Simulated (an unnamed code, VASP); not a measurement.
# SrBrF in two plane-wave programs, part 2 of 2

One calculation is typed for both programs; each brings its own data sets. How far apart do they land? Of the first pair: The cell is taken from a series of runs on this material, whose earlier steps may have relaxed, scaled, displaced or heated it; both programs get it as it stands.

VASP 6.6.1 and the unnamed code.

So far: The structure; VASP: relaxation of cell and atoms, BLYP with D3(BJ).

### Step 3. The unnamed code: relaxation of cell and atoms, BLYP with D3(BJ)

Level of this step: the unnamed code beside VASP: Kohn-Sham DFT, plane waves, BLYP with D3(BJ) (unnamed code).

The unnamed code runs on its default PAW (the set named soft_2) files.

The same cell, functional (in two slightly different forms), mesh and smearing now go to the unnamed code, which takes its cutoff from its data sets.

Contents of input.yaml:

```yaml
crystal:
  lattice:
    - [4.22392934, 0.0, 0.0]
    - [0.0, 4.22392934, 0.0]
    - [0.0, 0.0, 7.38159496]
  atoms:
    - { symbol: Sr, position: [0.0, 0.5, 0.81510162] }
    - { symbol: Sr, position: [0.5, 0.0, 0.18489838] }
    - { symbol: Br, position: [0.5, 0.0, 0.64895357] }
    - { symbol: Br, position: [0.0, 0.5, 0.35104643] }
    - { symbol: F, position: [0.5, 0.5, 0.0] }
    - { symbol: F, position: [0.0, 0.0, 0.0] }
kpoints:
  mp_grid: { grid: [6, 6, 4] }
hamiltonian:
  xc: blyp
  dispersion: d3bj
scf:
  occupations: { method: gaussian, width: 0.02 }
output:
  forces: true
  stress: true
  eigenvalues: true
relax:
  adjacent_minimum: "off"
  f_tol: 0.005
  max_steps: 60
  cell: { stress_tol: 0.03 }
```

The run is started by

```
$ dft run input.yaml --threads 8 --pin off --max-ram 16384MiB --backend cpu --events-out ev --progress --plain --runs-dir out
```

Numbers of over 12 decimals in the logs are rounded to 6 here.

The program printed:

```text
Engine: dft, aarch64-unknown-linux-gnu
Pseudopotentials: kind: paw
Pseudopotential: Sr, paw, valence charge 10, recommended cutoff 420 eV (normal), Sr.paw
Pseudopotential: Br, paw, valence charge 7, recommended cutoff 420 eV (normal), Br.paw
Pseudopotential: F, paw, valence charge 7, recommended cutoff 420 eV (normal), F.paw
Functional definition: BLYP
  parameter beta = 0.0042
  parameter a = 0.04918
  parameter b = 0.132
  parameter c = 0.2533
  parameter d = 0.349
  exchange = b88_x(beta = beta)
  correlation = lyp_c(a = a, b = b, c = c, d = d)
Crystal: 6 atoms, lattice volume = 131.699 Å³
Basis set: ecut = 420 eV, 2541 PW (Γ), exchange–correlation on 60×60×100 points (8 copies of the dense FFT grid, shifted against one another)
Bands: 30, of which v1, the nominal top of the filled ones, is band 24 counted from 1 (23 counted from 0)
Symmetry: 16 space group operations
Space group: P4/nmm (ITA 129), of the structure as read, at distance tolerance 5.1e-5 Å
k-points: 30 of 144
Non-local potential: Sr, projectors of the file, l = 0: 3, l = 1: 2, l = 2: 2
Non-local potential: Br, projectors of the file, l = 0: 2, l = 1: 2, l = 2: 2
Non-local potential: F, projectors of the file, l = 0: 2, l = 1: 2, l = 2: 1
PAW form: soft (Blöchl's): semilocal exchange-correlation on the pseudo side does not see the compensation charge
PAW frozen core: Sr, regenerated for the run's functional, and the local potential with it (the file was generated under x = pbe(κ = 0.804, μ = 0.219515), c = pbe(β = 0.066725))
PAW frozen core: Br, regenerated for the run's functional, and the local potential with it (the file was generated under x = pbe(κ = 0.804, μ = 0.219515), c = pbe(β = 0.066725))
PAW frozen core: F, regenerated for the run's functional, and the local potential with it (the file was generated under x = pbe(κ = 0.804, μ = 0.219515), c = pbe(β = 0.066725))
PAW one-centre angular grid: Sr, 110 points (default); XC on 64 Gauss nodes
PAW one-centre angular grid: Br, 110 points (default); XC on 64 Gauss nodes
PAW one-centre angular grid: F, 110 points (default); XC on 64 Gauss nodes
Initial density: superposition of atomic densities (neutral atoms: chi_scale 0, normalization atom), corrected by the library's trained network
Initial wavefunctions: pseudopotential atomic-orbital guess
Functional: x = b88, c = lyp
SCF iter   1: F=—  HF=-14340.897152 eV  |F-HF|=—  |Δ(HF+E_count)|=         —  Δρ=8.13e-3  dr2=6.06e-2  ethr=1.77e-3  ⟨swp⟩=10.9  Hψ=5663  notcnv=0
preconditioner: auto → Resta (q_TF=auto, 2.306 Å⁻¹)  ε∞=3.1  [insulator: Δε(μ)=5.336 eV  Ē_g=14.049 eV  σ=0.020 eV  W_gap=1.00  n_scr=36 (ndim 8)  ℏωp=20.5 eV  f_vac=0.000  D(μ)=0.00/eV (n_scr^D=0)  ε∞_Penn≈3.1]
SCF iter   2: F=—  HF=-14340.881354 eV  |F-HF|=—  |Δ(HF+E_count)|=   1.58e-2  Δρ=2.54e-3  dr2=6.46e-3  ethr=1.26e-4  ⟨swp⟩=2.7  Hψ=1996  notcnv=0  defer=46
SCF iter   3: F=—  HF=-14340.880006 eV  |F-HF|=—  |Δ(HF+E_count)|=   1.35e-3  Δρ=9.39e-4  dr2=7.02e-4  ethr=1.35e-5  ⟨swp⟩=2.0  Hψ=1641  notcnv=0  defer=48
SCF iter   4: F=—  HF=-14340.879972 eV  |F-HF|=—  |Δ(HF+E_count)|=   3.41e-5  Δρ=3.88e-4  dr2=1.43e-4  ethr=1.46e-6  ⟨swp⟩=3.0  Hψ=1675  notcnv=0  defer=48
SCF iter   5: F=—  HF=-14340.879988 eV  |F-HF|=—  |Δ(HF+E_count)|=   1.60e-5  Δρ=9.91e-5  dr2=8.81e-6  ethr=2.99e-7  ⟨swp⟩=2.0  Hψ=1264  notcnv=0  defer=48
SCF iter   6: F=—  HF=-14340.880207 eV  |F-HF|=—  |Δ(HF+E_count)|=   2.19e-4  Δρ=1.25e-5  dr2=1.90e-7  ethr=1.84e-8  ⟨swp⟩=2.0  Hψ=1448  notcnv=0  defer=48
SCF iter   7: F=-14340.880207 eV  HF=-14340.880207 eV  |F-HF|=1.35e-9  |Δ(HF+E_count)|=   1.76e-7  Δρ=2.09e-6  dr2=5.21e-9  ethr=2.08e-10  ⟨swp⟩=12.5  Hψ=4835  notcnv=0
SCF 1 converged in 7 iterations: F = -14340.880207 eV  dr2 = 5.21e-9
  greatest PAW one-centre occupation: 0.987 electrons in one spin orbital (limit 2), on the Sr atom at site 1 (counted from 0), in its partial waves of l = 0
relax step   1: F+E_penalty+E_count = -14340.88020700 eV  Δ(F+E_penalty+E_count) = +0.000e0 eV  max|allowed force component| = 1.223e-1 eV/Å  Δτ_max = 0.0000 Å  P = -0.275 GPa  Ω = 131.699 Å³  (7 SCF iters, dr2 threshold 1.00e-7 eV, accepted)
[...]
relax step   6: F+E_penalty+E_count = -14340.88933861 eV  Δ(F+E_penalty+E_count) = +2.114e-3 eV  max|allowed force component| = 9.644e-4 eV/Å  Δτ_max = 0.0000 Å  P = -0.031 GPa  Ω = 130.187 Å³  stress off target by 4.01e-2 GPa  SCF on the basis re-selected at this cell (its energy is not comparable with the rows above)  (6 SCF iters)
[...]
relax step   7: F+E_penalty+E_count = -14340.88952425 eV  Δ(F+E_penalty+E_count) = -1.856e-4 eV  max|allowed force component| = 1.067e-3 eV/Å  Δτ_max = 0.0004 Å  P = +0.013 GPa  Ω = 130.069 Å³  energy of the carried Pulay correction = +1.762e-4 eV  (5 SCF iters, dr2 threshold 4.01e-9 eV, accepted)
[...]
relax step   8: F+E_penalty+E_count = -14340.88935111 eV  Δ(F+E_penalty+E_count) = +1.731e-4 eV  max|allowed force component| = 1.063e-3 eV/Å  Δτ_max = 0.0000 Å  P = +0.012 GPa  Ω = 130.069 Å³  stress off target by 1.28e-2 GPa  SCF on the basis re-selected at this cell (its energy is not comparable with the rows above)  (6 SCF iters)
basis re-selected at this cell: Δ(F+E_penalty+E_count) = +1.731e-4 eV, ΔP = -0.001 GPa vs the last step (what re-selecting the basis moved, of the pressure what is left beyond the Pulay correction that the steps carried, after the strain that the cell walked since its last selection, with what the two solves' SCF thresholds leave and, on support functions, any second-order correction that the steps lacked; it is no m [...]
SCF converged after 6 iterations
Free energy (F): -14340.889351 eV
Harris-Foulkes:  -14340.889351 eV  (|F-HF|=1.82e-12)
Internal energy: -14340.889351 eV  (E = F + TS)
E sigma→0 (E₀):  -14340.889351 eV
Fermi energy:    8.043543 eV
--- Per-component energies (eV) ---
  E_band       = -233.955122
  E_kinetic    = 1176.768795
  E_local      = -3234.826201  (includes V_loc(G=0)·N_el)
  E_nonlocal   = 698.083225
  E_hartree    = 1048.068192
  E_xc         = -1033.679177
  E_vxc        = -729.695125  (∫ρ·V_xc dr)
  E_paw        = -10344.585737  (= ΣΔE_a)
  E_vpaw       = -240.426308  (= ΣTr[D̂ρ^β])
  E_aug_tail   = 0.004113  (compensation charges beyond the density's cutoff)
  E_ewald      = -2647.866246
  E_disp       = -3.163486  (pairwise vdW)
  E_core_change = 0.307170  (= ΣΔE_core)
  E_smearing   = -0.000000  (= −TS)
  E_closure    = 0.000000  (closes the sum)
  Σ components = -14340.889351   (vs F -14340.889351, Δ=0.00e0)
--- Forces (eV/Å), atoms counted from 1 ---
  atom   1  Sr     0.00000000     0.00000000    -0.00106325
  atom   2  Sr     0.00000000     0.00000000     0.00106325
  atom   3  Br     0.00000000     0.00000000    -0.00026500
  atom   4  Br     0.00000000     0.00000000     0.00026500
  atom   5  F      0.00000000     0.00000000     0.00000000
  atom   6  F      0.00000000     0.00000000    -0.00000000
  max |Σ_I F_I| component: 2.08e-17 eV/Å
--- Stress (GPa, compression-positive) ---
        0.012849       0.000000       0.000000
        0.000000       0.012849       0.000000
        0.000000       0.000000       0.009304
  P = ⅓ Tr σ = 0.0117 GPa (0.117 kbar)
--- Band table (eV; the first three rows and the last of 30) ---
  k-point 0: bands = [... 20 lower, 4.3813, 5.2478, 5.4174, 5.4174, 10.6697, 10.7233, 11.5683, 12.2978, ... 2 higher]
  k-point 1: bands = [... 20 lower, 4.4144, 5.0091, 5.3993, 5.3993, 10.8504, 11.1884, 11.9772, 12.0033, ... 2 higher]
  k-point 2: bands = [... 20 lower, 4.4484, 4.6979, 5.3801, 5.3801, 11.2690, 11.4348, 11.9194, 12.5644, ... 2 higher]
  k-point 29: bands = [... 20 lower, 4.6291, 4.6291, 4.8052, 4.8052, 12.7517, 12.7517, 13.0528, 13.0528, ... 2 higher]
--- Relaxed structure (6 steps of the walk, 6 accepted, 2 SCFs on fresh bases) ---
  F+E_penalty+E_count = -14340.88935111 eV   max|allowed force component| = 1.063e-3 eV/Å   (the final SCF, on the basis selected at the relaxed cell)
  cell:  # Å, volume = 130.0691 Å³
    - [4.211868, 0, 0.0]
    - [0, 4.211868, 0.0]
    - [0.0, 0.0, 7.332034]
  atoms:
    - { symbol: Sr, position: [0, 0.500000, 0.811438] }
    - { symbol: Sr, position: [0.500000, 0, 0.188562] }
    - { symbol: Br, position: [0.500000, 0, 0.644029] }
    - { symbol: Br, position: [0, 0.500000, 0.355971] }
    - { symbol: F, position: [0.500000, 0.500000, 1.6156703208408702e-19] }
    - { symbol: F, position: [0, 0, 1.615670320840867e-19] }
```

The job ended after 14 s (8 threads of Arm Neoverse N1, shared host; peak memory 0.57 GiB).

### Step 4. Side by side

Known differences besides the potentials themselves: the cutoff is 420 eV in the unnamed code and 600 eV in VASP; the unnamed code makes its cores anew for this functional, VASP keeps those of its PBE data sets; VASP's log shows a relativistic correction to its local exchange, the unnamed code's none; the unnamed code adds a Pulay correction to the stress that steers its cell, VASP none. Total energies have different zeros and are not compared.

Compared:

| quantity | unnamed code | VASP | difference |
| --- | --- | --- | --- |
| volume (Å³) | 130.07 | 130.47 | -0.31 % |
| edge a after relaxation, in the typed setting (Å) | 4.212 | 4.217 | -0.11 % |
| edge c after relaxation, in the typed setting (Å) | 7.332 | 7.338 | -0.08 % |

### Step 5. The unnamed code: relaxation of cell and atoms, RPBE

The relaxed volume is the usual yardstick between codes: in a stiff, nearly cubic crystal its relative difference is about their pressure difference at one cell divided by the bulk modulus.

The two relaxations start from unlike cells of this crystal, so only their ends are compared.

Edit input.yaml of step 3 so:

```diff
@@ -15,4 +15,3 @@
 hamiltonian:
-  xc: blyp
-  dispersion: d3bj
+  xc: rpbe
 scf:
```

The program printed:

```text
[...]
Crystal: 6 atoms, lattice volume = 131.699 Å³
Basis set: ecut = 420 eV, 2541 PW (Γ), exchange–correlation on 60×60×100 points (8 copies of the dense FFT grid, shifted against one another)
Bands: 30, of which v1, the nominal top of the filled ones, is band 24 counted from 1 (23 counted from 0)
Symmetry: 16 space group operations
[...]
k-points: 30 of 144
[...]
cell:  # Å, volume = 175.3314 Å³
    - [4.192054, 0, 0.0]
    - [0, 4.192054, 0.0]
    - [0.0, 0.0, 9.977136]
  atoms:
    - { symbol: Sr, position: [0, 0.5, 0.854878] }
    - { symbol: Sr, position: [0.5, 0, 0.145122] }
    - { symbol: Br, position: [0.5, 0, 0.710609] }
    - { symbol: Br, position: [0, 0.5, 0.289391] }
    - { symbol: F, position: [0.5, 0.5, 0] }
    - { symbol: F, position: [0, 0, 0] }
[key lines of the parts left out:]
SCF converged after 6 iterations
Free energy (F): -14314.557224 eV
Fermi energy:    4.458763 eV
P = ⅓ Tr σ = 0.0080 GPa (0.080 kbar)
```

Elapsed: 59 s, on 8 threads of Arm Neoverse N1, shared host; peak memory 0.65 GiB.

### Step 6. VASP: relaxation of cell and atoms, RPBE

Its own start cell and the same functional, mesh and smearing now go to VASP, with its own data sets.

Contents of INCAR:

```
SYSTEM = SrBrF
PREC = Accurate
ENCUT = 600
EDIFF = 1E-07
NELM = 120
ISMEAR = 0
SIGMA = 0.02
LREAL = .FALSE.
ALGO = Normal
GGA = RP
NBANDS = 30
LORBIT = 11
LWAVE = .FALSE.
LCHARG = .FALSE.
ISIF = 3
IBRION = 2
NSW = 80
EDIFFG = -0.005
LASPH = .TRUE.
GGA_COMPAT = .FALSE.
NELMIN = 4
EFERMI = MIDGAP
KPAR = 2
```

Contents of POSCAR:

```
SrBrF
1.0
    4.2277035398      0.0000000000      0.0000000000
    0.0000000000      4.2277035398      0.0000000000
    0.0000000000      0.0000000000      8.7900548481
Sr Br F
2 2 2
Direct
    0.0000000000      0.5000001184      0.8365211944
    0.5000000000      0.0000001184      0.1634788056
    0.5000000000      0.0000001184      0.6784051591
    0.0000000000      0.5000001184      0.3215948409
    0.5000000000      0.5000001184      0.0000000000
    0.0000000000      0.0000001184      0.0000000000
```

Contents of KPOINTS:

```
Automatic mesh
0
Gamma
6 6 4
0 0 0
```

Potentials, in the order of the species: Sr_sv, Br and F (PBE family, release 64).

The run is started by

```
$ mpirun -np 2 vasp_std
```

The program printed:

```text
[banner, memory and clock lines left out]
running    2 mpi-ranks, on    1 nodes
[...]
[... a notice as in an earlier step ...]

 LDA part: xc-table for (Slater+PW92), standard interpolation
 POSCAR, INCAR and KPOINTS ok, starting setup
[...]
entering main loop
       N       E                     dE             d eps       ncg     rms          rms(c)
DAV:   1     0.366969266504E+03    0.36697E+03   -0.24801E+04  1800   0.160E+03
DAV:   2    -0.566218207235E+00   -0.36754E+03   -0.35883E+03  2396   0.335E+02
DAV:   3    -0.278573700034E+02   -0.27291E+02   -0.27215E+02  2546   0.886E+01
DAV:   4    -0.289319291971E+02   -0.10746E+01   -0.10726E+01  2760   0.141E+01
[...]
DAV:  14    -0.271252064892E+02   -0.57962E-05   -0.11589E-05  2660   0.167E-02    0.270E-03
DAV:  15    -0.271252073259E+02   -0.83662E-06   -0.11134E-06  1874   0.554E-03    0.128E-03
DAV:  16    -0.271252074055E+02   -0.79614E-07   -0.40929E-07  1662   0.400E-03
   1 F= -.27125207E+02 E0= -.27125207E+02  d E =-.271252E+02
[... from here on, the cycles between the ionic steps are left out ...]
   2 F= -.27125995E+02 E0= -.27125995E+02  d E =-.787795E-03
   3 F= -.27126734E+02 E0= -.27126734E+02  d E =-.152647E-02
  28 F= -.27145378E+02 E0= -.27145378E+02  d E =-.559785E-04
  29 F= -.27145381E+02 E0= -.27145381E+02  d E =-.310699E-05
  30 F= -.27145390E+02 E0= -.27145390E+02  d E =-.116184E-04
  31 F= -.27145406E+02 E0= -.27145406E+02  d E =-.276803E-04
  32 F= -.27145434E+02 E0= -.27145434E+02  d E =-.554514E-04
  33 F= -.27145469E+02 E0= -.27145469E+02  d E =-.908573E-04
  34 F= -.27145459E+02 E0= -.27145459E+02  d E =-.808643E-04
  35 F= -.27145478E+02 E0= -.27145478E+02  d E =-.999239E-04
  36 F= -.27145508E+02 E0= -.27145508E+02  d E =-.295598E-04
  37 F= -.27145565E+02 E0= -.27145565E+02  d E =-.869803E-04
[...]
reached required accuracy - stopping structural energy minimisation
```

OUTCAR, selected parts (step 6):

```text
  Total        0.0231542      0.0231542     -0.0003233      0.0000000      0.0000000     -0.0000000
  in kB        0.2170548      0.2170548     -0.0030308      0.0000000      0.0000000     -0.0000000
  external PRESSURE =       0.1436929 kB  Pullay stress =       0.0000000 kB

 POSITION                                       TOTAL-FORCE (eV/Angst)
 -----------------------------------------------------------------------------------
     -0.00000      2.09752      8.25792        -0.000000     -0.000000      0.001826
      2.09752      0.00000      1.45389         0.000000     -0.000000     -0.001826
      2.09752      0.00000      6.82247        -0.000000     -0.000000      0.001658
      4.19503      2.09752      2.88934         0.000000     -0.000000     -0.001658
      2.09752      2.09752      0.00000        -0.000000      0.000000      0.000000
      0.00000      0.00000      0.00000        -0.000000      0.000000      0.000000
 -----------------------------------------------------------------------------------
    total drift:                                0.000000     -0.000950     -0.000000

  FREE ENERGIE OF THE ION-ELECTRON SYSTEM (eV)
  ---------------------------------------------------
  free  energy   TOTEN  =       -27.1455652836 eV

  energy  without entropy=      -27.1455652836  energy(sigma->0) =      -27.14556528

[... 2 parts as in an earlier step ...]

[... 2 further parts left out ...]
[key lines of the parts left out:]
E-fermi :   1.4342
```

After so large a change of volume the plane waves of the start cell no longer fit, so the final stress carries a basis-set error.

### Step 7. Comparison

Compared:

| quantity | unnamed code | VASP | difference |
| --- | --- | --- | --- |
| volume (Å³) | 175.33 | 170.91 | +2.59 % |
| edge a after relaxation, in the typed setting (Å) | 4.192 | 4.195 | -0.07 % |
| edge c after relaxation, in the typed setting (Å) | 9.977 | 9.712 | +2.73 % |

### Step 8. Outcome

```yaml
difference_in_volume_relaxation_of_cell_and_atoms_blyp_with_d3_bj: -0.31 %
difference_in_edge_c_after_relaxation_in_the_typed_setting_relaxation_of_cell_and_atoms_rpbe: 2.7 %
```

**Reading.** The difference in edge c after relaxation, in the typed setting is 2.7 % (relaxation of cell and atoms, RPBE), beyond the 1.2 % picked in this series as the mark of a large difference, as far as the stopping tolerances let one tell. What causes the difference of the relaxation of cell and atoms, RPBE pair stays open here. 1 further pair of this series is not shown here. How closely two codes agree says nothing of how well the functional describes the real material.

[Lines on the potential files, build, host, timing and source positions are cut from VASP's logs without a mark.]

[Logs are printed without paths, hosts, clocks, repeated set-up lines and the standing remarks that a program may print on its own settings, such as how far it seeks lower states.]

[Hosts, paths, dates, database ids (printed as entryN), source tags and the programs' standing remarks are cut or masked in the printed files.]

[VASP runs that did not converge can be left out without a line of their own.]
